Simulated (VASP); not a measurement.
# Gap, carriers and strain in HfO2, part 4 of 8

Wanted: where the band edges of HfO2 lie, how heavy the carriers are and how strain moves the gap. The start is a cell from a database of measured crystal structures.

VASP 6.6.1, plane waves and PAW; the level of theory is named at each step.

So far, least gap on mesh and path (eV): step 3 (bands on a dense mesh, LDA) 3.52; step 5 (bands with spin-orbit coupling, LDA, spin-orbit coupling) 3.51.

## 7. Dielectric tensor, Born charges and zone-centre modes

This step: LDA; plane waves and PAW (Hf_pv, O) (VASP 6.6.1).

Perturbation theory gives the screening, the Born charges and the zone-centre modes; it wants a tight threshold.

Input file INCAR:

```
SYSTEM = HfO2
PREC = Accurate
ENCUT = 520
EDIFF = 1E-08
NELM = 100
ISMEAR = 0
SIGMA = 0.02
LREAL = .FALSE.
ALGO = Normal
GGA = CA
NBANDS = 17
LORBIT = 11
LWAVE = .FALSE.
LCHARG = .FALSE.
KPAR = 4
IBRION = 8
LEPSILON = .TRUE.
```

Input file POSCAR:

```
HfO2
1.0
    0.0000000000      2.5575000000      2.5575000000
    2.5575000000      0.0000000000      2.5575000000
    2.5575000000      2.5575000000      0.0000000000
Hf O
1 2
Direct
    0.0000000000      0.0000000000      0.0000000000
    0.2500000000      0.2500000000      0.2500000000
    0.7500000000      0.7500000000      0.7500000000
```

Input file KPOINTS:

```
Automatic mesh
0
Gamma
14 14 14
0 0 0
```

The projector-augmented-wave data sets are Hf_pv and O (LDA family, release 64).

Run with:

```
$ mpirun -np 4 vasp_std
```

Log:

```text
[... set-up lines as in an earlier step ...]
 entering main loop
       N       E                     dE             d eps       ncg     rms          rms(c)
DAV:   1     0.881285366130E+02    0.88129E+02   -0.12847E+04  3544   0.128E+03
DAV:   2    -0.348894007262E+02   -0.12302E+03   -0.11936E+03  4620   0.292E+02
DAV:   3    -0.385935518784E+02   -0.37042E+01   -0.36952E+01  4199   0.464E+01
DAV:   4    -0.386145239485E+02   -0.20972E-01   -0.20966E-01  4633   0.388E+00
DAV:   5    -0.386146583065E+02   -0.13436E-03   -0.13435E-03  4311   0.287E-01    0.468E+01
DAV:   6    -0.331690172305E+02    0.54456E+01   -0.23394E+01  3683   0.334E+01    0.416E+01
DAV:   7    -0.329922793670E+02    0.17674E+00   -0.86270E-01  4023   0.748E+00    0.290E+01
DAV:   8    -0.329349094182E+02    0.57370E-01   -0.35267E-01  3595   0.530E+00    0.879E+00
DAV:   9    -0.329108228706E+02    0.24087E-01   -0.65687E-02  3664   0.222E+00    0.244E+00
DAV:  10    -0.329104977900E+02    0.32508E-03   -0.27476E-03  4474   0.393E-01    0.748E-02
DAV:  11    -0.329104797581E+02    0.18032E-04   -0.14606E-04  3936   0.952E-02    0.709E-02
DAV:  12    -0.329104808382E+02   -0.10801E-05   -0.93970E-06  4741   0.232E-02    0.292E-02
DAV:  13    -0.329104808678E+02   -0.29609E-07   -0.20630E-07  4271   0.411E-03    0.473E-03
DAV:  14    -0.329104808719E+02   -0.40718E-08   -0.93312E-09  3205   0.934E-04
   1 F= -.32910481E+02 E0= -.32910481E+02  d E =-.176721E-22
 Linear response reoptimize wavefunctions to high precision
DAV:   1    -0.329104808725E+02   -0.63369E-09   -0.71148E-10  2783   0.231E-04
DAV:   2    -0.329104808726E+02   -0.45475E-10   -0.88480E-11  1951   0.730E-05
 Linear response G [H, r] |phi>, progress :
  Direction:   1
       N       E                     dE             d eps       ncg     rms
RMM:   1    -0.902731005310E+02   -0.90273E+02    0.70694E+02  5161   0.187E+02
RMM:   2    -0.901410035013E+02    0.13210E+00   -0.19670E+01  5684   0.293E+01
RMM:   3    -0.901835176314E+02   -0.42514E-01   -0.10017E+00  7087   0.409E+00
RMM:   4    -0.901910440140E+02   -0.75264E-02   -0.66493E-02  7352   0.910E-01
RMM:   5    -0.901919483309E+02   -0.90432E-03   -0.53959E-03  7420   0.205E-01
RMM:   6    -0.901919941609E+02   -0.45830E-04   -0.48342E-04  7369   0.526E-02
RMM:   7    -0.901919982522E+02   -0.40914E-05   -0.95214E-05  7379   0.157E-02
RMM:   8    -0.901919990620E+02   -0.80978E-06    0.13580E-04  6843   0.648E-03
RMM:   9    -0.901919969155E+02    0.21465E-05    0.59301E-05  6395   0.419E-03
RMM:  10    -0.901919970528E+02   -0.13734E-06    0.19243E-04  6195   0.357E-03
RMM:  11    -0.901919968395E+02    0.21330E-06    0.23032E-04  5455   0.339E-03
RMM:  12    -0.901919969697E+02   -0.13019E-06    0.12599E-04  4930   0.332E-03
RMM:  13    -0.901919980418E+02   -0.10721E-05    0.13935E-04  4645   0.330E-03
 Linear response G [H, r] |phi>, progress :
  Direction:   2
       N       E                     dE             d eps       ncg     rms
RMM:   1    -0.874062554264E+02   -0.87406E+02    0.75293E+02  5171   0.187E+02
RMM:   2    -0.862155385911E+02    0.11907E+01   -0.20156E+01  5771   0.297E+01
RMM:   3    -0.862438429767E+02   -0.28304E-01   -0.85314E-01  7146   0.402E+00
RMM:   4    -0.862504258476E+02   -0.65829E-02   -0.52685E-02  7356   0.864E-01
RMM:   5    -0.862511130586E+02   -0.68721E-03   -0.56379E-03  7436   0.209E-01
RMM:   6    -0.862511628457E+02   -0.49787E-04   -0.57874E-04  7395   0.548E-02
RMM:   7    -0.862511638683E+02   -0.10226E-05   -0.70906E-05  7413   0.158E-02
RMM:   8    -0.862511634352E+02    0.43314E-06    0.21032E-05  6828   0.636E-03
RMM:   9    -0.862511635755E+02   -0.14034E-06    0.74373E-05  6391   0.392E-03
RMM:  10    -0.862511646064E+02   -0.10309E-05   -0.21804E-05  6198   0.327E-03
RMM:  11    -0.862511643845E+02    0.22188E-06   -0.11290E-04  5567   0.308E-03
RMM:  12    -0.862511643453E+02    0.39273E-07   -0.10484E-04  5011   0.301E-03
RMM:  13    -0.862511633687E+02    0.97655E-06   -0.29042E-04  4712   0.300E-03
 Linear response G [H, r] |phi>, progress :
  Direction:   3
       N       E                     dE             d eps       ncg     rms
RMM:   1    -0.881963845792E+02   -0.88196E+02    0.59226E+02  5320   0.179E+02
RMM:   2    -0.909477389107E+02   -0.27514E+01   -0.14421E+01  5629   0.255E+01
RMM:   3    -0.909750083888E+02   -0.27269E-01   -0.82459E-01  6936   0.370E+00
RMM:   4    -0.909769754277E+02   -0.19670E-02   -0.55771E-02  7043   0.794E-01
RMM:   5    -0.909774223254E+02   -0.44690E-03   -0.41842E-03  7291   0.195E-01
RMM:   6    -0.909774583895E+02   -0.36064E-04   -0.27852E-04  7127   0.416E-02
RMM:   7    -0.909774609921E+02   -0.26026E-05   -0.36730E-05  7086   0.115E-02
RMM:   8    -0.909774611071E+02   -0.11493E-06   -0.18643E-05  6498   0.409E-03
RMM:   9    -0.909774610860E+02    0.21117E-07   -0.28244E-05  5983   0.230E-03
RMM:  10    -0.909774611718E+02   -0.85804E-07    0.75452E-05  5635   0.180E-03
RMM:  11    -0.909774612307E+02   -0.58895E-07    0.30063E-05  4961   0.167E-03
RMM:  12    -0.909774611968E+02    0.33868E-07    0.15390E-05  4474   0.163E-03
RMM:  13    -0.909774612240E+02   -0.27208E-07   -0.81325E-06  4311   0.163E-03
RMM:  14    -0.909774612277E+02   -0.37492E-08    0.21539E-05  4255   0.162E-03
 Linear response to external field (no local field effect), progress :
  Direction:   1
       N       E                     dE             d eps       ncg     rms          rms(c)
RMM:   1    -0.437330176369E+00   -0.43733E+00   -0.19166E+00  7578   0.396E+00
RMM:   2    -0.445590579203E+00   -0.82604E-02   -0.14720E-02  5711   0.704E-01
RMM:   3    -0.445898192524E+00   -0.30761E-03   -0.72114E-04  5835   0.806E-02
RMM:   4    -0.445927809568E+00   -0.29617E-04   -0.34238E-05  6311   0.161E-02
RMM:   5    -0.445929404091E+00   -0.15945E-05   -0.47059E-06  6185   0.383E-03
RMM:   6    -0.445929647716E+00   -0.24363E-06   -0.42233E-07  5745   0.108E-03
RMM:   7    -0.445929662564E+00   -0.14848E-07   -0.18165E-07  4771   0.433E-04
RMM:   8    -0.445929665067E+00   -0.25032E-08   -0.12936E-07  4368   0.246E-04
RMM:   9    -0.445929665662E+00   -0.59466E-09   -0.10096E-07  4163   0.197E-04
RMM:  10    -0.445929665561E+00    0.10138E-09   -0.19540E-07  3894   0.184E-04
RMM:  11    -0.445929663045E+00    0.25152E-08   -0.18013E-07  3442   0.180E-04
RMM:  12    -0.445929662889E+00    0.15649E-09   -0.14868E-07  3000   0.181E-04
 change of polarisation eV/A/(eV/A) component  1 :     0.892     0.013    -0.015
 dielectric tensor                  component  1 :     5.824     0.073    -0.080
 Linear response to external field (no local field effect), progress :
  Direction:   2
[...]
RMM:   6    -0.447630217192E+00   -0.13104E-06   -0.19927E-07  5576   0.861E-04
RMM:   7    -0.447630225899E+00   -0.87069E-08   -0.51397E-08  4544   0.297E-04
 change of polarisation eV/A/(eV/A) component  3 :    -0.015     0.013     0.895
 dielectric tensor                  component  3 :    -0.080     0.069     5.842
 Linear response to external field, progress :
  Direction:   1
       N       E                     dE             d eps       ncg     rms          rms(c)
RMM:   1    -0.418012854726E+00   -0.41801E+00   -0.18134E+00 17379   0.393E+00
RMM:   2    -0.424940602868E+00   -0.69277E-02   -0.13532E-02 13427   0.692E-01    0.157E+00
RMM:   3    -0.414384625082E+00    0.10556E-01   -0.72328E-03 12803   0.618E-01    0.831E-01
RMM:   4    -0.421934295434E+00   -0.75497E-02   -0.87821E-03 13595   0.680E-01    0.150E-01
RMM:   5    -0.423596713399E+00   -0.16624E-02   -0.25612E-04 13914   0.114E-01    0.746E-02
RMM:   6    -0.424608337428E+00   -0.10116E-02   -0.19882E-05 14818   0.307E-02    0.277E-02
RMM:   7    -0.424706907719E+00   -0.98570E-04   -0.15560E-06 15019   0.776E-03    0.544E-03
RMM:   8    -0.424718186738E+00   -0.11279E-04   -0.16263E-07 15634   0.181E-03    0.705E-04
RMM:   9    -0.424718197845E+00   -0.11107E-07   -0.82591E-08 15033   0.598E-04    0.274E-04
RMM:  10    -0.424720432083E+00   -0.22342E-05   -0.84281E-08 14556   0.247E-04    0.101E-04
RMM:  11    -0.424719958422E+00    0.47366E-06   -0.10420E-07  9481   0.138E-04    0.224E-05
RMM:  12    -0.424720356564E+00   -0.39814E-06   -0.78373E-08  7814   0.133E-04    0.132E-05
RMM:  13    -0.424719887672E+00    0.46889E-06   -0.59368E-10  6545   0.130E-04    0.100E-06
 change of polarisation eV/A/(eV/A) component  1 :     0.812     0.010     0.001
 dielectric tensor                  component  1 :     5.391     0.053     0.004
 Linear response to external field, progress :
  Direction:   2
       N       E                     dE             d eps       ncg     rms          rms(c)
RMM:   1    -0.417955866555E+00   -0.41796E+00   -0.18128E+00 17387   0.394E+00
RMM:   2    -0.424941321345E+00   -0.69855E-02   -0.13554E-02 13424   0.693E-01    0.157E+00
RMM:   3    -0.414385565924E+00    0.10556E-01   -0.72302E-03 12798   0.618E-01    0.831E-01
RMM:   4    -0.421933784378E+00   -0.75482E-02   -0.87837E-03 13608   0.680E-01    0.150E-01
RMM:   5    -0.423599819264E+00   -0.16660E-02   -0.25668E-04 13928   0.114E-01    0.745E-02
RMM:   6    -0.424608728036E+00   -0.10089E-02   -0.19797E-05 14835   0.306E-02    0.278E-02
RMM:   7    -0.424707086265E+00   -0.98358E-04   -0.15563E-06 15016   0.777E-03    0.545E-03
RMM:   8    -0.424718406236E+00   -0.11320E-04   -0.15897E-07 15639   0.182E-03    0.705E-04
RMM:   9    -0.424718056206E+00    0.35003E-06   -0.74325E-08 15071   0.597E-04    0.277E-04
RMM:  10    -0.424720318246E+00   -0.22620E-05   -0.12444E-07 14607   0.250E-04    0.935E-05
RMM:  11    -0.424719561788E+00    0.75646E-06   -0.17045E-07  9564   0.139E-04    0.234E-05
RMM:  12    -0.424719611666E+00   -0.49878E-07   -0.91641E-08  7778   0.132E-04    0.138E-05
RMM:  13    -0.424719903288E+00   -0.29162E-06   -0.64360E-08  6605   0.130E-04    0.237E-06
 change of polarisation eV/A/(eV/A) component  2 :     0.007     0.812    -0.002
 dielectric tensor                  component  2 :     0.038     5.391    -0.013
 Linear response to external field, progress :
  Direction:   3
       N       E                     dE             d eps       ncg     rms          rms(c)
RMM:   1    -0.417955143272E+00   -0.41796E+00   -0.18128E+00 17387   0.394E+00
RMM:   2    -0.424941319396E+00   -0.69862E-02   -0.13554E-02 13424   0.693E-01    0.157E+00
RMM:   3    -0.414385482699E+00    0.10556E-01   -0.72302E-03 12799   0.618E-01    0.831E-01
RMM:   4    -0.421933451040E+00   -0.75480E-02   -0.87836E-03 13609   0.680E-01    0.150E-01
RMM:   5    -0.423600252039E+00   -0.16668E-02   -0.25668E-04 13924   0.114E-01    0.745E-02
RMM:   6    -0.424607482141E+00   -0.10072E-02   -0.19796E-05 14837   0.306E-02    0.277E-02
RMM:   7    -0.424706696495E+00   -0.99214E-04   -0.15555E-06 15018   0.777E-03    0.545E-03
RMM:   8    -0.424717650643E+00   -0.10954E-04   -0.15641E-07 15638   0.182E-03    0.705E-04
RMM:   9    -0.424718142253E+00   -0.49161E-06   -0.57982E-08 15067   0.597E-04    0.277E-04
RMM:  10    -0.424719494774E+00   -0.13525E-05    0.20861E-08 14580   0.250E-04    0.949E-05
RMM:  11    -0.424719652662E+00   -0.15789E-06   -0.19572E-07  9588   0.139E-04    0.224E-05
RMM:  12    -0.424720391719E+00   -0.73906E-06   -0.95852E-08  7765   0.133E-04    0.131E-05
RMM:  13    -0.424720479059E+00   -0.87339E-07   -0.23453E-08  6568   0.130E-04    0.227E-06
 change of polarisation eV/A/(eV/A) component  3 :    -0.000     0.007     0.812
 dielectric tensor                  component  3 :    -0.002     0.036     5.391
 Linear response DOF=           2
 Linear response progress:
  Degree of freedom:   1/  2
       N       E                     dE             d eps       ncg     rms          rms(c)
RMM:   1    -0.231489794217E+00   -0.23149E+00    0.21464E+00  9997   0.951E+00
RMM:   2    -0.225071081054E+00    0.64187E-02   -0.28325E-02 12489   0.114E+00    0.751E-01
RMM:   3    -0.224262300339E+00    0.80878E-03   -0.10118E-03 15273   0.152E-01    0.382E-01
RMM:   4    -0.223668547251E+00    0.59375E-03   -0.11830E-04 16830   0.595E-02    0.193E-01
RMM:   5    -0.223288131257E+00    0.38042E-03   -0.23690E-05 16848   0.299E-02    0.175E-02
RMM:   6    -0.223303145688E+00   -0.15014E-04   -0.26115E-06 16720   0.908E-03    0.145E-02
RMM:   7    -0.223309901060E+00   -0.67554E-05   -0.60964E-07 18690   0.255E-03    0.113E-02
RMM:   8    -0.223309232720E+00    0.66834E-06   -0.91074E-06 17602   0.990E-04    0.146E-03
RMM:   9    -0.223308804453E+00    0.42827E-06   -0.59545E-06 18395   0.389E-04    0.213E-04
RMM:  10    -0.223309104840E+00   -0.30039E-06   -0.32365E-06 18315   0.230E-04    0.379E-05
RMM:  11    -0.223309142881E+00   -0.38041E-07   -0.17292E-06 18905   0.165E-04    0.147E-04
RMM:  12    -0.223309101228E+00    0.41654E-07   -0.92528E-07 18498   0.138E-04    0.629E-05
RMM:  13    -0.223309124326E+00   -0.23098E-07   -0.43347E-07 16498   0.126E-04    0.331E-05
RMM:  14    -0.223309136363E+00   -0.12038E-07   -0.19476E-07 15174   0.120E-04    0.137E-05
RMM:  15    -0.223309139222E+00   -0.28586E-08   -0.66773E-08 14057   0.117E-04    0.675E-06
 first order change of Fermi-energy   0.70769E-02
 force on displaced ion       1 direction 1 :  -2.858   0.000   0.000
 Born effective charge ion    1 direction 1 :   5.528   0.000   0.000
 Linear response progress:
  Degree of freedom:   2/  2
       N       E                     dE             d eps       ncg     rms          rms(c)
RMM:   1    -0.370148419313E+00   -0.37015E+00    0.21219E-01 31344   0.373E+00
RMM:   2    -0.357492120864E+00    0.12656E-01   -0.12023E-02 22436   0.685E-01    0.635E-01
RMM:   3    -0.358706727344E+00   -0.12146E-02   -0.89266E-04 21451   0.180E-01    0.389E-01
RMM:   4    -0.360677103734E+00   -0.19704E-02   -0.70660E-04 21597   0.171E-01    0.431E-02
RMM:   5    -0.360436665078E+00    0.24044E-03   -0.34192E-05 24996   0.340E-02    0.274E-02
RMM:   6    -0.360407676249E+00    0.28989E-04   -0.16407E-06 26446   0.584E-03    0.261E-02
RMM:   7    -0.360407485403E+00    0.19085E-06   -0.12616E-07 26362   0.137E-03    0.205E-02
RMM:   8    -0.360395738543E+00    0.11747E-04   -0.18456E-07 24281   0.286E-03    0.159E-02
RMM:   9    -0.360400664069E+00   -0.49255E-05   -0.51936E-08 25803   0.672E-04    0.606E-03
RMM:  10    -0.360401035296E+00   -0.37123E-06   -0.44016E-08 28503   0.213E-04    0.186E-03
RMM:  11    -0.360401070388E+00   -0.35092E-07   -0.44653E-08 26505   0.166E-04    0.944E-04
RMM:  12    -0.360401014094E+00    0.56294E-07   -0.28527E-08 29364   0.123E-04    0.381E-04
RMM:  13    -0.360401021775E+00   -0.76805E-08   -0.42573E-08 28620   0.113E-04    0.541E-05
 first order change of Fermi-energy  -0.16263E-04
 force on displaced ion       2 direction 1 :  -9.136   0.000   0.000
 Born effective charge ion    2 direction 1 :  -2.765   0.000   0.000
 Born effective charges drift removed
 Linear response finished
```

The job ended after 2.7 min (4 MPI ranks of Intel Xeon 6975P-C (Granite Rapids), shared host; peak memory 2.7 GiB).

(Part 4 of 8 ends here.)

[Lines on the potential files, build, host, timing and source positions are cut from VASP's logs without a mark.]

[Logs are printed without paths, hosts, clocks, repeated set-up lines and the standing remarks that a program may print on its own settings, such as how far it seeks lower states.]

[Hosts, paths, dates, database ids (printed as entryN), source tags and the programs' standing remarks are cut or masked in the printed files.]

[In band tables of VASP the shares of atoms and orbitals are scaled to a sum of 1 inside the atoms' spheres.]
